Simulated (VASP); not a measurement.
# YTe (Pm-3m) in VASP: single point with r2SCAN

Aim: the single point of YTe with r2SCAN.

All numbers are computed with VASP 6.6.1; they aren't measurements. Logs are shortened: lines on timing, memory, paths and dates and some standing lists are left out, and cuts for length are marked.

**1. The cell of the first run**

It takes space group Pm-3m (No. 221, cubic). Conventional cell: a = 3.840 Å, b = 3.840 Å, c = 3.840 Å, α = 90.00°, β = 90.00°, γ = 90.00°. Y (site symmetry m-3m) has 8 Te at 3.33 Å and 6 Y at 3.84 Å within 4.4 Å. Within 4.4 Å of Te (site symmetry m-3m) lie 8 Y at 3.33 Å and 6 Te at 3.84 Å.

**2. Single point, r2SCAN**

Contents of POSCAR:

```
YTe
1.0
   -1.2798697999      2.5597395997      2.5597395997
    2.5597395997     -1.2798697999      2.5597395997
    2.5597395997      2.5597395997     -1.2798697999
Y Te
1 1
Direct
    0.0000000000      0.0000000000      0.0000000000
    0.5000000000      0.5000000000      0.5000000000
```

Contents of INCAR.step1:

```
ALGO = Normal
EDIFF = 1E-4
ENCUT = 520
GGA = PE
ISMEAR = 0
LASPH = True
LCHARG = False
LREAL = False
LWAVE = True
NBANDS = 16
NELM = 100
PREC = Accurate
SIGMA = 0.15
```

Contents of INCAR.step2:

```
ALGO = Normal
EDIFF = 1E-6
ENCUT = 520
ISIF = 2
ISMEAR = 0
ISTART = 1
LASPH = True
LCHARG = False
LMIXTAU = True
LREAL = False
LWAVE = False
METAGGA = R2SCAN
NBANDS = 16
NELM = 100
PREC = Accurate
SIGMA = 0.15
```

Contents of KPOINTS:

```
k-points
0
Gamma
  16 16 16
```

Potentials or basis: VASP PAW PBE potentials, release 64 (Y_sv, Te).

Run with:

```console
> cat potpaw_PBE.64/Y_sv/POTCAR potpaw_PBE.64/Te/POTCAR > POTCAR
> cp INCAR.step1 INCAR
> mpirun -np 1 vasp_std > vasp.out
> cp INCAR.step2 INCAR
> mpirun -np 1 vasp_std > vasp.out
```

OUTCAR:

```text
EDIFF = 1E-6
   ENCUT = 520
   ISIF = 2
   ISMEAR = 0
   ISTART = 1
   LASPH = True
   LREAL = False
   METAGGA = R2SCAN
   NELM = 100
   PREC = Accurate

 ion  position               nearest neighbor table
   1  0.000  0.000  0.000-   2 3.33   2 3.33   2 3.33   2 3.33   2 3.33   2 3.33   2 3.33   2 3.33

   2  0.500  0.500  0.500-   1 3.33   1 3.33   1 3.33   1 3.33   1 3.33   1 3.33   1 3.33   1 3.33

  LATTYP: Found a simple cubic cell.
 ALAT       =     3.8396093996

  Lattice vectors:

 A1 = (  -1.2798697999,   2.5597395997,   2.5597395997)
 A2 = (   2.5597395997,  -1.2798697999,   2.5597395997)
 A3 = (   2.5597395997,   2.5597395997,  -1.2798697999)

Analysis of symmetry for initial positions (statically):
=====================================================================
 Subroutine PRICEL returns:
 Original cell was already a primitive cell.

 Routine SETGRP: Setting up the symmetry group for a
 simple cubic supercell.

 Subroutine GETGRP returns: Found 48 space group operations
 (whereof 48 operations were pure point group operations)
 out of a pool of 48 trial point group operations.

The static configuration has the point symmetry O_h .

Analysis of symmetry for dynamics (positions and initial velocities):
=====================================================================
 Subroutine PRICEL returns:
 Original cell was already a primitive cell.

 Routine SETGRP: Setting up the symmetry group for a
 simple cubic supercell.

 Subroutine GETGRP returns: Found 48 space group operations
 (whereof 48 operations were pure point group operations)
 out of a pool of 48 trial point group operations.

The dynamic configuration has the point symmetry O_h .

 Subroutine INISYM returns: Found 48 space group operations
 (whereof 48 operations are pure point group operations),
 and found     1 'primitive' translations

----------------------------------------------------------------------------------------

                                     Primitive cell

  volume of cell :      56.6058

  direct lattice vectors                    reciprocal lattice vectors
    -1.279869800  2.559739600  2.559739600    -0.086814386  0.173628772  0.173628772
     2.559739600 -1.279869800  2.559739600     0.173628772 -0.086814386  0.173628772
     2.559739600  2.559739600 -1.279869800     0.173628772  0.173628772 -0.086814386

  length of vectors
     3.839609400  3.839609400  3.839609400     0.260443159  0.260443159  0.260443159

  position of ions in fractional coordinates (direct lattice)
     0.000000000  0.000000000  0.000000000
     0.500000000  0.500000000  0.500000000

  ion indices of the primitive-cell ions
   primitive index   ion index
                 1           1
                 2           2

----------------------------------------------------------------------------------------

 KPOINTS: k-points

Automatic generation of k-mesh.
 Grid dimensions read from file:
 generate k-points for:   16   16   16

 Generating k-lattice:

  Cartesian coordinates                     Fractional coordinates (reciprocal lattice)
    -0.005425899  0.010851798  0.010851798     0.062500000  0.000000000  0.000000000
     0.010851798 -0.005425899  0.010851798     0.000000000  0.062500000  0.000000000
     0.010851798  0.010851798 -0.005425899     0.000000000  0.000000000  0.062500000

  Length of vectors
     0.016277697  0.016277697  0.016277697

  Shift w.r.t. Gamma in fractional coordinates (k-lattice)
     0.000000000  0.000000000  0.000000000

 Subroutine IBZKPT returns following result:
 ===========================================

 Found    165 irreducible k-points:

 Following reciprocal coordinates:
            Coordinates               Weight
  0.000000  0.000000  0.000000      1.000000
  0.062500 -0.000000 -0.000000      6.000000
  0.125000 -0.000000 -0.000000      6.000000
  0.187500 -0.000000 -0.000000      6.000000
  0.250000 -0.000000 -0.000000      6.000000
  0.312500  0.000000  0.000000      6.000000
[... 16 lines left out ...]
  0.437500  0.125000 -0.000000     24.000000
  0.500000  0.125000 -0.000000     12.000000
 [... further k-points ...]
   k-points           NKPTS =    165   k-points in BZ     NKDIM =    165   number of bands    NBANDS=     16
   number of dos      NEDOS =    301   number of ions     NIONS =      2
   total plane-waves  NPLWV =  27000
   dimension x,y,z NGX =    30 NGY =   30 NGZ =   30
   dimension x,y,z NGXF=    60 NGYF=   60 NGZF=   60
   ions per type =               1   1
   NGX,Y,Z   is equivalent  to a cutoff of  12.99, 12.99, 12.99 a.u.
   NGXF,Y,Z  is equivalent  to a cutoff of  25.98, 25.98, 25.98 a.u.
 SYSTEM =  unknown system
   PREC   = accura    normal or accurate (medium, high low for compatibility)
   ISTART =      1    job   : 0-new  1-cont  2-samecut
   ICHARG =      0    charge: 1-file 2-atom 10-const
   ISPIN  =      1    spin polarized calculation?
   LNONCOLLINEAR =      F non collinear calculations
   LSORBIT =      F    spin-orbit coupling
   LASPH  =      T    aspherical Exc in radial PAW
   ENCUT  =  520.0 eV  38.22 Ry    6.18 a.u.   7.14  7.14  7.14*2*pi/ulx,y,z
   NELM   =    100;   NELMIN=  2; NELMDL=  0     # of ELM steps
   EDIFF  = 0.1E-05   stopping-criterion for ELM
   LREAL  =      F    real-space projection
[... 7 lines left out ...]
   TEBEG  =    0.0;   TEEND  =   0.0 temperature during run
   PSTRESS=    0.0 pullay stress
   NELECT =      17.0000    total number of electrons
   NUPDOWN=      -1.0000    fix difference up-down
   EMIN   =  10.00;   EMAX   =-10.00  energy-range for DOS
   EFERMI =   0.00;   METHOD = LEGACY
   ISMEAR =     0;   SIGMA  =   0.15  broadening in eV -4-tet -1-fermi 0-gaus
   EFERMI_NEDOS =   21; number of points for ismear=-14 and -15
   IALGO  =     38    algorithm
   IMIX   =      4    mixing-type and parameters
     AMIX     =   0.40;   BMIX     =  1.00
     AMIX_MAG =   1.60;   BMIX_MAG =  1.00
  volume/ion in A,a.u.               =      28.30       191.00
  Fermi-wavevector in a.u.,A,eV,Ry     =   1.096320  2.071745 16.353088  1.201918
  Thomas-Fermi vector in A             =   2.232660
   LORBIT       =      0    0 simple, 1 ext, 2 COOP (PROOUT), +10 PAW based schemes
   METAGGA = R2SCAN    functional components
   LHFCALC =     F    Hartree Fock is set to
   AEXX    =    0.0000 exact exchange contribution
   IVDW    =     0    specifies the selected vdW correction
   LEPSILON=     F    determine dielectric tensor
   LRPA    =     F    only Hartree local field effects (RPA)
 non-spin polarized calculation
 Gauss-broadening in eV      SIGMA  =   0.15
  energy-cutoff  :      520.00
  volume of cell :       56.61
 maximum number of plane-waves:      1568
 NGX is ok and might be reduce to    30
   NGX = 15   NGY = 15   NGZ = 15

 number of electron      17.0000000 magnetization

 Free energy of the ion-electron system (eV)
  ---------------------------------------------------
  ext. energy  EPLUGINS =         0.00000000
  ---------------------------------------------------
  free energy    TOTEN  =       -48.34766533 eV

  energy without entropy =      -48.31977585  energy(sigma->0) =      -48.33372059

 E-fermi :   6.6595     XC(G=0): -10.5164

 val. band max:        6.6568876685   @ k =   0.3750   0.2500   0.0625
 cond. band min:       6.6775940062   @ k =   0.3750   0.1875   0.0625
 fundamental gap:      0.0207063377
 Fermi energy:         6.6594523771

 k-point     1 :       0.0000    0.0000    0.0000
  band No.  band energies     occupation
      1     -38.4514      2.00000
      2     -17.7092      2.00000
      3     -17.7092      2.00000
      4     -17.7092      2.00000
      5      -6.5831      2.00000
      6       4.8939      2.00000
[... 8 lines left out ...]
     15      14.6305      0.00000
     16      14.6305      0.00000

 k-point     2 :       0.0625   -0.0000   -0.0000
  band No.  band energies     occupation
      1     -38.4510      2.00000
      2     -17.7164      2.00000
      3     -17.7085      2.00000
      4     -17.7085      2.00000
      5      -6.5519      2.00000
      6       4.4114      2.00000
[... 8 lines left out ...]
     15      14.3988      0.00000
     16      14.7204      0.00000

 k-point     3 :       0.1250   -0.0000   -0.0000
  band No.  band energies     occupation
      1     -38.4499      2.00000
      2     -17.7369      2.00000
      3     -17.7065      2.00000
      4     -17.7065      2.00000
      5      -6.4607      2.00000
      6       3.6064      2.00000
[... 8 lines left out ...]
     15      13.8521      0.00000
     16      14.9972      0.00000

 k-point     4 :       0.1875   -0.0000   -0.0000
  band No.  band energies     occupation
      1     -38.4483      2.00000
      2     -17.7674      2.00000
      3     -17.7035      2.00000
      4     -17.7035      2.00000
      5      -6.3172      2.00000
      6       2.7713      2.00000
[... 8 lines left out ...]
     15      13.1974      0.00000
     16      15.4627      0.00000
[... 324 lines left out ...]
 k-point    22 :       0.3750    0.1250   -0.0000
  band No.  band energies     occupation
      1     -38.4415      2.00000
      2     -17.8633      2.00000
      3     -17.7188      2.00000
      4     -17.6914      2.00000
      5      -5.6872      2.00000
      6       0.9158      2.00000
[... 8 lines left out ...]
     15      12.4203      0.00000
     16      12.9846      0.00000

 k-point    23 :       0.4375    0.1250   -0.0000
  band No.  band energies     occupation
      1     -38.4404      2.00000
      2     -17.8827      2.00000
      3     -17.7165      2.00000
      4     -17.6894      2.00000
      5      -5.5638      2.00000
      6       0.5838      2.00000
[... 8 lines left out ...]
     15      12.1856      0.00000
     16      12.5143      0.00000

 k-point    24 :       0.5000    0.1250   -0.0000
  band No.  band energies     occupation
      1     -38.4400      2.00000
      2     -17.8895      2.00000
      3     -17.7157      2.00000
      4     -17.6888      2.00000
      5      -5.5183      2.00000
      6       0.4685      2.00000
[... 8 lines left out ...]
     15      11.9275      0.00000
     16      12.4060      0.00000

 [... further k-points ...]

------------------------ aborting loop because EDIFF is reached ----------------------------------------

  FORCE on cell =-STRESS in cart. coord.  units (eV):
  Direction    XX          YY          ZZ          XY          YZ          ZX
  --------------------------------------------------------------------------------------
  -------------------------------------------------------------------------------------
  Total       -0.9135143     -0.9135143     -0.9135143      0.0000000      0.0000000      0.0000000
  in kB      -25.8562051    -25.8562051    -25.8562051      0.0000000      0.0000000      0.0000000
  external PRESSURE =     -25.8562051 kB  Pullay stress =       0.0000000 kB

 VOLUME and BASIS-vectors are now :
 -----------------------------------------------------------------------------
  energy-cutoff  :      520.00
  volume of cell :       56.61
      direct lattice vectors                 reciprocal lattice vectors
    -1.279869800  2.559739600  2.559739600    -0.086814386  0.173628772  0.173628772
     2.559739600 -1.279869800  2.559739600     0.173628772 -0.086814386  0.173628772
     2.559739600  2.559739600 -1.279869800     0.173628772  0.173628772 -0.086814386

 POSITION                                       TOTAL-FORCE (eV/Angst)
 -----------------------------------------------------------------------------------
      0.00000      0.00000      0.00000        -0.000000      0.000000     -0.000000
      1.91980      1.91980      1.91980         0.000000     -0.000000      0.000000
 -----------------------------------------------------------------------------------
    total drift:                               -0.000000      0.000000     -0.000000

  FREE ENERGIE OF THE ION-ELECTRON SYSTEM (eV)
  ---------------------------------------------------
  free  energy   TOTEN  =       -48.3476653259 eV

  energy  without entropy=      -48.3197758467  energy(sigma->0) =      -48.33372059
```

Wall time 3.6 min (1 thread of Intel Xeon 6975P-C (Granite Rapids), shared host); peak memory 0.31 GiB.

What came out:

```
Free energy            : -48.3477 eV
Pressure               : -2.6 GPa
Band gap on the k mesh : zero (an odd number of electrons rules out a gap without spin polarisation)
```

Caveat: the PAW data sets were made with another functional, which shifts forces and pressure a little; spin-orbit coupling is left out, which moves the levels of the heavy elements; an odd number of electrons without spin polarisation forces a metal; a magnetic or distorted state may lie lower.

The gap in the log of VASP goes by the Fermi energy; the results here count the filled bands.